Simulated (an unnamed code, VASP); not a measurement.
**Rh (fcc) in two plane-wave programs**

Wanted: the spread between two codes on one cell, functional and k mesh. The cell is taken from a series of runs on this material, whose earlier steps may have relaxed, scaled, displaced or heated it; both programs get it as it stands.

Calculated with the unnamed code; plane waves, with VASP 6.6.1 beside it; PBE0.

### 1. The starting structure

The structure is cubic, space group Fm-3m (No. 225). The conventional cell has a = 3.780 Å, b = 3.780 Å, c = 3.780 Å, α = 90.00°, β = 90.00°, γ = 90.00°. Nearest to Rh lie 12 Rh at 2.67 Å.

### 2. VASP: single point, PBE0

A single point takes one fixed geometry, so differences don't come from the geometry; what else differs is listed under the comparison.

Lines of VASP's logs that name or quote its potential files are left out.

The run reads the wave functions of an earlier VASP run, which isn't shown here.

File INCAR:

```
SYSTEM = Rh
PREC = Accurate
ENCUT = 400
EDIFF = 1E-06
NELM = 100
ISMEAR = -1
SIGMA = 0.05
LREAL = .FALSE.
ALGO = Normal
LHFCALC = .TRUE.
AEXX = 0.25
GGA = PE
LASPH = .TRUE.
NBANDS = 13
PRECFOCK = Fast
LORBIT = 11
LWAVE = .FALSE.
LCHARG = .FALSE.
KPAR = 8
ISIF = 2
```

File POSCAR:

```
Rh
1.0
    0.0000000000      1.8900908561      1.8900908561
    1.8900908561      0.0000000000      1.8900908561
    1.8900908561      1.8900908561      0.0000000000
Rh
1
Direct
    0.0000000000      0.0000000000      0.0000000000
```

File KPOINTS:

```
Automatic mesh
0
Gamma
10 10 10
0 0 0
```

PAW data sets: Rh_pv (PBE family, release 64).

Launch:

```bash
$ mpirun -np 8 vasp_std
```

Numbers of over 12 decimals in the logs are rounded to 6 here.

The program printed:

```text
[banner, memory and clock lines left out]
running    8 mpi-ranks, on    1 nodes
 distrk:  each k-point on    1 cores,    8 groups
 distr:  one band on    1 cores,    1 groups

 POSCAR found type information on POSCAR Rh
 POSCAR found :  1 types and       1 ions
|                                                                             |
|           W    W    AA    RRRRR   N    N  II  N    N   GGGG   !!!           |
|           W    W   A  A   R    R  NN   N  II  NN   N  G    G  !!!           |
|           W    W  A    A  R    R  N N  N  II  N N  N  G       !!!           |
|           W WW W  AAAAAA  RRRRR   N  N N  II  N  N N  G  GGG   !            |
|           WW  WW  A    A  R   R   N   NN  II  N   NN  G    G                |
|           W    W  A    A  R    R  N    N  II  N    N   GGGG   !!!           |
|                                                                             |
|     For optimal performance we recommend to set                             |
|       NCORE = 2 up to number-of-cores-per-socket                            |
|     NCORE specifies how many cores store one orbital (NPAR=cpu/NCORE).      |
|     This setting can greatly improve the performance of VASP for DFT.       |
|     The default, NCORE=1 might be grossly inefficient on modern             |
|     multi-core architectures or massively parallel machines. Do your        |
|     Unfortunately you need to use the default for GW and RPA                |
|     calculations (for HF NCORE is supported but not extensively tested      |
|     yet).                                                                   |
|                                                                             |

 LDA part: xc-table for (Slater+PW92), standard interpolation
 found WAVECAR, reading the header
 POSCAR, INCAR and KPOINTS ok, starting setup
 FFT: planning ... GRIDC
 FFT: planning ... GRID_SOFT
 FFT: planning ... GRID
 reading WAVECAR
 the WAVECAR file was read successfully
 initial charge from wavefunction
 entering main loop
       N       E                     dE             d eps       ncg     rms          rms(c)
DAV:   1    -0.925756615962E+01   -0.92576E+01   -0.13878E-01  1297   0.494E+00    0.455E-01
DAV:   2    -0.928132563755E+01   -0.23759E-01   -0.24894E-02  1512   0.914E-01    0.438E-01
DAV:   3    -0.929989931115E+01   -0.18574E-01   -0.16352E-02  1512   0.468E-01    0.362E-01
DAV:   4    -0.930231075372E+01   -0.24114E-02   -0.30051E-03  1560   0.199E-01    0.261E-01
DAV:   5    -0.930249580043E+01   -0.18505E-03   -0.50165E-04  1517   0.920E-02    0.178E-01
DAV:   6    -0.930251793046E+01   -0.22130E-04   -0.94392E-05  1517   0.473E-02    0.116E-01
DAV:   7    -0.930248112755E+01    0.36803E-04   -0.13377E-05  1512   0.238E-02    0.723E-02
DAV:   8    -0.930246209498E+01    0.19033E-04   -0.17124E-06  1319   0.138E-02    0.439E-02
DAV:   9    -0.930245495213E+01    0.71428E-05   -0.85302E-07  1079   0.104E-02    0.261E-02
DAV:  10    -0.930245244653E+01    0.25056E-05   -0.48321E-07   996   0.684E-03    0.154E-02
DAV:  11    -0.930245158189E+01    0.86464E-06   -0.24394E-07   941   0.447E-03
   1 F= -.93024516E+01 E0= -.93020898E+01  d E =-.723468E-03
```

Parts of OUTCAR (step 2):

```text
ion  position               nearest neighbor table
   1  0.000  0.000  0.000-

  LATTYP: Found a face centered cubic cell.
 ALAT       =     3.7801817122

 Subroutine GETGRP returns: Found 48 space group operations
 (whereof 48 operations were pure point group operations)

The static configuration has the point symmetry O_h .

 Found     47 irreducible k-points:

   k-points           NKPTS =     47   k-points in BZ     NKDIM =   1000   number of bands    NBANDS=     13

   dimension x,y,z NGX =    18 NGY =   18 NGZ =   18
   dimension x,y,z NGXF=    36 NGYF=   36 NGZF=   36

   ENCUT  =  400.0 eV  29.40 Ry    5.42 a.u.   4.36  4.36  4.36*2*pi/ulx,y,z

   NELECT =      15.0000    total number of electrons

 k-points in reciprocal lattice and weights: Automatic mesh
   0.00000000  0.00000000  0.00000000       0.001
   0.10000000  0.00000000  0.00000000       0.008
   0.20000000  0.00000000  0.00000000       0.008
   0.30000000  0.00000000  0.00000000       0.008
   0.40000000  0.00000000  0.00000000       0.008
   0.50000000  0.00000000  0.00000000       0.004
   0.10000000  0.10000000  0.00000000       0.006
   0.20000000  0.10000000  0.00000000       0.024
   0.30000000  0.10000000  0.00000000       0.024
[...]
-0.30000000  0.40000000  0.20000000       0.024
  -0.30000000  0.50000000  0.20000000       0.012

  exchange ACFDT corr.  =         0.00000000  see jH, gK, PRB 81, 115126

 average (electrostatic) potential at core
       1 -64.0605

 E-fermi :  11.5950

 k-point     1 :       0.0000    0.0000    0.0000
  band No.  band energies     occupation
    ...
      5       7.6332      2.00000
      6       7.6332      2.00000
      7       7.6332      2.00000
      8       9.6077      2.00000
      9       9.6077      2.00000
     10      29.3820      0.00000
     11      35.2409      0.00000
     12      35.2409      0.00000
     13      35.2409      0.00000

 k-point     2 :       0.1000    0.0000    0.0000
  band No.  band energies     occupation
    ...
      5       7.4611      2.00000
      6       7.8137      2.00000
      7       7.8137      2.00000
      8       9.5446      2.00000
      9       9.5446      2.00000
     10      29.9959      0.00000
     11      33.3211      0.00000
     12      35.8665      0.00000
     13      35.8665      0.00000

 k-point     3 :       0.2000    0.0000    0.0000
  band No.  band energies     occupation
    ...
      5       7.3495      2.00000
      6       8.0175      2.00000
      7       8.0175      2.00000
      8       9.7467      2.00000
      9       9.7467      2.00000
     10      30.3130      0.00000
     11      31.1308      0.00000
     12      37.5421      0.00000
     13      37.7652      0.00000

  Total       -0.1038302     -0.1038302     -0.1038302     -0.0000000     -0.0000000      0.0000000
  in kB      -12.3184495    -12.3184495    -12.3184495     -0.0000000     -0.0000000      0.0000000
  external PRESSURE =     -12.3184495 kB  Pullay stress =       0.0000000 kB

  energy-cutoff  :      400.00
  volume of cell :       13.50
      direct lattice vectors                 reciprocal lattice vectors
     0.000000000  1.890090856  1.890090856    -0.264537548  0.264537548  0.264537548
     1.890090856  0.000000000  1.890090856     0.264537548 -0.264537548  0.264537548
     1.890090856  1.890090856  0.000000000     0.264537548  0.264537548 -0.264537548

 POSITION                                       TOTAL-FORCE (eV/Angst)
 -----------------------------------------------------------------------------------
      0.00000      0.00000      0.00000        -0.000000      0.000000      0.000000
 -----------------------------------------------------------------------------------
    total drift:                                0.000000      0.000000      0.000000

  FREE ENERGIE OF THE ION-ELECTRON SYSTEM (eV)
  ---------------------------------------------------
  free  energy   TOTEN  =        -9.3024515819 eV

  energy  without entropy=       -9.3017281138  energy(sigma->0) =       -9.30208985

 total charge
# of ion       s       p       d       tot
------------------------------------------
    1        0.419   6.313   7.110  13.841

[... 3 further parts left out ...]
```

This run has no spin polarisation. Its electron count is odd, so without a moment it is a metal by construction. The k-mesh is coarse for a metal.

[end of part 1 of 2]

[Lines on the potential files, build, host, timing and source positions are cut from VASP's logs without a mark.]

[Logs are printed without paths, hosts, clocks, repeated set-up lines and the standing remarks that a program may print on its own settings, such as how far it seeks lower states.]

[Hosts, paths, dates, database ids (printed as entryN), source tags and the programs' standing remarks are cut or masked in the printed files.]

[VASP runs that did not converge can be left out without a line of their own.]
